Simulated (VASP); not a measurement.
# ZrRh3 (Pm-3m) in VASP: single point with PBEsol+U

Aim: the single point of ZrRh3 with PBEsol+U.

Program: VASP 6.6.1. These are calculated values, not measurements. Logs are shortened: lines on timing, memory, paths and dates and some standing lists are left out, and cuts for length are marked.

## Step 1: The cell of the first run

Symmetry: Pm-3m, No. 221, cubic system. The conventional cell has a = 3.904 Å, b = 3.904 Å, c = 3.904 Å, α = 90.00°, β = 90.00°, γ = 90.00°. Within 3.6 Å of Zr (site symmetry m-3m) lie 12 Rh at 2.76 Å. Rh (site symmetry 4/mmm) has 4 Zr at 2.76 Å and 8 Rh at 2.76 Å within 3.6 Å.

## Step 2: Single point, PBEsol+U

Input file INCAR:

```
SYSTEM = ZrRh3
ALGO     = Normal         ! electronic algorithm
EDIFF    = 1E-6           ! SCF threshold, eV
ENCUT    = 530            ! plane-wave cutoff, eV
GGA      = PS             ! functional
GGA_COMPAT= .False.      
ISIF     = 2              ! what is computed and relaxed
ISMEAR   = 0              ! smearing method
LASPH    = .True.         ! aspherical terms in the spheres
LCHARG   = .False.        ! write CHGCAR
LDAU     = .True.         ! DFT+U
LDAUJ    = 0 0          
LDAUL    = -1 2           ! shell
LDAUPRINT= 1            
LDAUTYPE = 2            
LDAUU    = 0 2            ! U, eV
LMAXMIX  = 4              ! l up to which the mixer works
LREAL    = .False.        ! projectors in reciprocal space
LWAVE    = .False.        ! write WAVECAR
NBANDS   = 40             ! bands
NELM     = 200            ! most SCF steps
PREC     = Accurate       ! precision mode
SIGMA    = 0.1            ! smearing width, eV
```

Input file KPOINTS:

```
k-points
0
Gamma
  10 10 10
  0 0 0
```

Input file POSCAR:

```
ZrRh3
1.0
    3.9041648552      0.0000000000      0.0000000000
    0.0000000000      3.9041648552      0.0000000000
    0.0000000000      0.0000000000      3.9041648552
Zr Rh
1 3
Direct
    0.0000000000      0.0000000000      0.0000000000
    0.0000000000      0.5000000000      0.5000000000
    0.5000000000      0.0000000000      0.5000000000
    0.5000000000      0.5000000000      0.0000000000
```

Potentials or basis: VASP PAW PBE potentials, release 64 (Zr_sv, Rh_sv_GW).

Started as:

```
> cat potpaw_PBE.64/Zr_sv/POTCAR potpaw_PBE.64/Rh_sv_GW/POTCAR > POTCAR
> mpirun -np 1 vasp_std > vasp.out
```

OUTCAR:

```text
SYSTEM = ZrRh3
   EDIFF = 1E-6
   ENCUT = 530
   GGA = PS
   ISIF = 2
   ISMEAR = 0
   LASPH = .True.
   LREAL = .False.
   NELM = 200
   PREC = Accurate

 ion  position               nearest neighbor table
   1  0.000  0.000  0.000-   2 2.76   3 2.76   4 2.76   2 2.76   3 2.76   2 2.76   4 2.76   2 2.76
                             3 2.76   4 2.76   3 2.76   4 2.76
   2  0.000  0.500  0.500-   1 2.76   1 2.76   1 2.76   1 2.76
   3  0.500  0.000  0.500-   1 2.76   1 2.76   1 2.76   1 2.76
   4  0.500  0.500  0.000-   1 2.76   1 2.76   1 2.76   1 2.76

  LATTYP: Found a simple cubic cell.
 ALAT       =     3.9041648552

  Lattice vectors:

 A1 = (   3.9041648552,   0.0000000000,   0.0000000000)
 A2 = (   0.0000000000,   3.9041648552,   0.0000000000)
 A3 = (   0.0000000000,   0.0000000000,   3.9041648552)

Analysis of symmetry for initial positions (statically):
=====================================================================
 Subroutine PRICEL returns:
 Original cell was already a primitive cell.

 Routine SETGRP: Setting up the symmetry group for a
 simple cubic supercell.

 Subroutine GETGRP returns: Found 48 space group operations
 (whereof 48 operations were pure point group operations)
 out of a pool of 48 trial point group operations.

The static configuration has the point symmetry O_h .

Analysis of symmetry for dynamics (positions and initial velocities):
=====================================================================
 Subroutine PRICEL returns:
 Original cell was already a primitive cell.

 Routine SETGRP: Setting up the symmetry group for a
 simple cubic supercell.

 Subroutine GETGRP returns: Found 48 space group operations
 (whereof 48 operations were pure point group operations)
 out of a pool of 48 trial point group operations.

The dynamic configuration has the point symmetry O_h .

 Subroutine INISYM returns: Found 48 space group operations
 (whereof 48 operations are pure point group operations),
 and found     1 'primitive' translations

----------------------------------------------------------------------------------------
[... 133 lines left out ...]
 Gauss-broadening in eV      SIGMA  =   0.10
  energy-cutoff  :      530.00
  volume of cell :       59.51
 maximum number of plane-waves:      1671
 NGX is ok and might be reduce to    30
   NGX = 15   NGY = 15   NGZ = 15

atom =   2  type =  2  l = 2

 onsite density matrix

spin component  1
[... 83 lines left out ...]
  o =  0.5908  v =  0.0000  0.0872  0.0000  0.9962 -0.0000  0.0000  0.0000  0.0000  0.0000  0.0000      0.0000  0.0000  0.0000  0.0000  0.0000  0.0000  0.0000  0.0000  0.0000  0.0000
  o =  0.5908  v =  0.0000  0.0000  0.0000  0.0000  0.0000  0.0000  0.0872  0.0000  0.9962 -0.0000      0.0000  0.0000  0.0000  0.0000  0.0000  0.0000  0.0000  0.0000  0.0000  0.0000
  o =  0.5908  v =  0.0000 -0.9962 -0.0000  0.0872 -0.0000  0.0000  0.0000  0.0000  0.0000  0.0000      0.0000  0.0000  0.0000  0.0000  0.0000  0.0000  0.0000  0.0000  0.0000  0.0000
  o =  0.5908  v =  0.0000  0.0000  0.0000  0.0000  0.0000  0.0000 -0.9962 -0.0000  0.0872 -0.0000      0.0000  0.0000  0.0000  0.0000  0.0000  0.0000  0.0000  0.0000  0.0000  0.0000
  o =  0.6494  v =  0.0000  0.0000  0.0000  0.0000  0.0000  0.0000 -0.0000 -0.0000  0.0000  1.0000      0.0000  0.0000  0.0000  0.0000  0.0000  0.0000  0.0000  0.0000  0.0000  0.0000
  o =  0.6494  v =  0.0000 -0.0000 -0.0000  0.0000  1.0000  0.0000  0.0000  0.0000  0.0000  0.0000      0.0000  0.0000  0.0000  0.0000  0.0000  0.0000  0.0000  0.0000  0.0000  0.0000
  o =  0.7384  v =  1.0000  0.0000  0.0000  0.0000  0.0000  0.0000  0.0000  0.0000  0.0000  0.0000      0.0000  0.0000  0.0000  0.0000  0.0000  0.0000  0.0000  0.0000  0.0000  0.0000
  o =  0.7384  v =  0.0000  0.0000  0.0000  0.0000  0.0000  1.0000  0.0000  0.0000  0.0000  0.0000      0.0000  0.0000  0.0000  0.0000  0.0000  0.0000  0.0000  0.0000  0.0000  0.0000
  o =  0.7591  v =  0.0000  0.0000  0.0000  0.0000  0.0000  0.0000  0.0000 -1.0000  0.0000 -0.0000      0.0000  0.0000  0.0000  0.0000  0.0000  0.0000  0.0000  0.0000  0.0000  0.0000
  o =  0.7591  v =  0.0000  0.0000 -1.0000  0.0000 -0.0000  0.0000  0.0000  0.0000  0.0000  0.0000      0.0000  0.0000  0.0000  0.0000  0.0000  0.0000  0.0000  0.0000  0.0000  0.0000

 number of electron      63.0000010 magnetization

 Free energy of the ion-electron system (eV)
  ---------------------------------------------------
  ext. energy  EPLUGINS =         0.00000000
  ---------------------------------------------------
  free energy    TOTEN  =       -27.18291265 eV

  energy without entropy =      -27.17250230  energy(sigma->0) =      -27.17770748

 E-fermi :  10.5888     XC(G=0): -13.6826

 val. band max:       10.5813461719   @ k =   0.5000   0.5000   0.2000
 cond. band min:      10.5897722539   @ k =   0.3000   0.3000   0.3000
 fundamental gap:      0.0084260819
 Fermi energy:        10.5888336089

 k-point     1 :       0.0000    0.0000    0.0000
  band No.  band energies     occupation
      1     -67.2913      2.00000
      2     -67.2087      2.00000
      3     -67.2087      2.00000
      4     -37.7147      2.00000
      5     -35.3823      2.00000
      6     -35.3823      2.00000
[... 1021 lines left out ...]
     39      18.5514      0.00000
     40      18.5524      0.00000

 [... further k-points ...]

------------------------ aborting loop because EDIFF is reached ----------------------------------------

  FORCE on cell =-STRESS in cart. coord.  units (eV):
  Direction    XX          YY          ZZ          XY          YZ          ZX
  --------------------------------------------------------------------------------------
  -------------------------------------------------------------------------------------
  Total       -1.0267211     -1.0267211     -1.0267211     -0.0000000     -0.0000000      0.0000000
  in kB      -27.6425830    -27.6425830    -27.6425830     -0.0000000     -0.0000000      0.0000000
  external PRESSURE =     -27.6425830 kB  Pullay stress =       0.0000000 kB

 VOLUME and BASIS-vectors are now :
 -----------------------------------------------------------------------------
  energy-cutoff  :      530.00
  volume of cell :       59.51
      direct lattice vectors                 reciprocal lattice vectors
     3.904164855  0.000000000  0.000000000     0.256136725  0.000000000  0.000000000
     0.000000000  3.904164855  0.000000000     0.000000000  0.256136725  0.000000000
     0.000000000  0.000000000  3.904164855     0.000000000  0.000000000  0.256136725

 POSITION                                       TOTAL-FORCE (eV/Angst)
 -----------------------------------------------------------------------------------
      0.00000      0.00000      0.00000         0.000000      0.000000      0.000000
      0.00000      1.95208      1.95208         0.000000      0.000000      0.000000
      1.95208      0.00000      1.95208         0.000000      0.000000      0.000000
      1.95208      1.95208      0.00000         0.000000      0.000000      0.000000
 -----------------------------------------------------------------------------------
    total drift:                                0.000000      0.000000     -0.000000

  FREE ENERGIE OF THE ION-ELECTRON SYSTEM (eV)
  ---------------------------------------------------
  free  energy   TOTEN  =       -27.1829126505 eV

  energy  without entropy=      -27.1725022995  energy(sigma->0) =      -27.17770748
```

OSZICAR:

```text
N       E                     dE             d eps       ncg     rms          rms(c)
DAV:   1     0.127688720618E+04    0.12769E+04   -0.37251E+04  4624   0.191E+03
DAV:   2     0.834614210882E+02   -0.11934E+04   -0.11413E+04  4480   0.102E+03
DAV:   3    -0.255218014142E+02   -0.10898E+03   -0.97950E+02  7416   0.261E+02
DAV:   4    -0.317061184443E+02   -0.61843E+01   -0.59259E+01  8200   0.723E+01
DAV:   5    -0.319242744762E+02   -0.21816E+00   -0.21744E+00  7016   0.107E+01    0.949E+01
DAV:   6    -0.292621210018E+02    0.26622E+01   -0.29886E+01  6440   0.608E+01    0.241E+01
DAV:   7    -0.279667531421E+02    0.12954E+01   -0.93148E+00  6368   0.399E+01    0.350E+01
DAV:   8    -0.271730733847E+02    0.79368E+00   -0.19915E+00  7040   0.164E+01    0.461E+00
DAV:   9    -0.271823417132E+02   -0.92683E-02   -0.10702E-01  6160   0.257E+00    0.938E-01
DAV:  10    -0.271829268071E+02   -0.58509E-03   -0.87856E-03  7136   0.844E-01    0.274E-01
DAV:  11    -0.271829269223E+02   -0.11519E-06   -0.94253E-04  7168   0.236E-01    0.495E-02
DAV:  12    -0.271829133029E+02    0.13619E-04   -0.81792E-05  6528   0.876E-02    0.239E-02
DAV:  13    -0.271829126505E+02    0.65238E-06   -0.67850E-06  6768   0.261E-02
   1 F= -.27182913E+02 E0= -.27177707E+02  d E =-.104104E-01
```

Wall time 1.8 min (1 thread of Intel Xeon 6975P-C (Granite Rapids), shared host); peak memory 0.27 GiB.

Results:

```
Free energy            : -27.1829 eV
Pressure               : -2.8 GPa
Band gap on the k mesh : zero (an odd number of electrons rules out a gap without spin polarisation)
```

Levels at points of the mesh, in eV from the Fermi level:
```csv
k point,band 28,band 29,band 30,band 31,band 32,band 33,band 34,band 35,band 36,band 37
"(0.00, 0.00, 0.00)",-0.43,0.63,1.22,1.22,1.22,3.84,3.84,3.97,3.97,3.97
"(0.50, 0.00, 0.00)",-1.26,-1.17,-1.17,-1.11,-0.16,1.22,1.68,1.68,2.83,3.07
"(0.50, 0.50, 0.00)",-1.65,-1.61,-1.61,-1.38,-1.12,-0.67,2.36,2.36,2.96,3.33
"(0.50, 0.50, 0.50)",-1.87,0.77,0.77,0.77,0.96,1.82,1.82,1.82,3.36,3.36
```

Eigenvalues of the final occupation matrices:
| site | spin | trace | eigenvalues |
| --- | --- | --- | --- |
| site 2 d | 1 | 3.33 | 0.59 0.59 0.65 0.74 0.76 |
| site 2 d | 2 | 3.33 | 0.59 0.59 0.65 0.74 0.76 |
| site 3 d | 1 | 3.33 | 0.59 0.59 0.65 0.74 0.76 |
| site 3 d | 2 | 3.33 | 0.59 0.59 0.65 0.74 0.76 |
| site 4 d | 1 | 3.33 | 0.59 0.59 0.65 0.74 0.76 |
| site 4 d | 2 | 3.33 | 0.59 0.59 0.65 0.74 0.76 |

Caveat: the PAW data sets were made with another functional, which shifts forces and pressure a little; U without spin polarisation on a metal has little footing; the U is typed as a test and isn't derived for this compound.
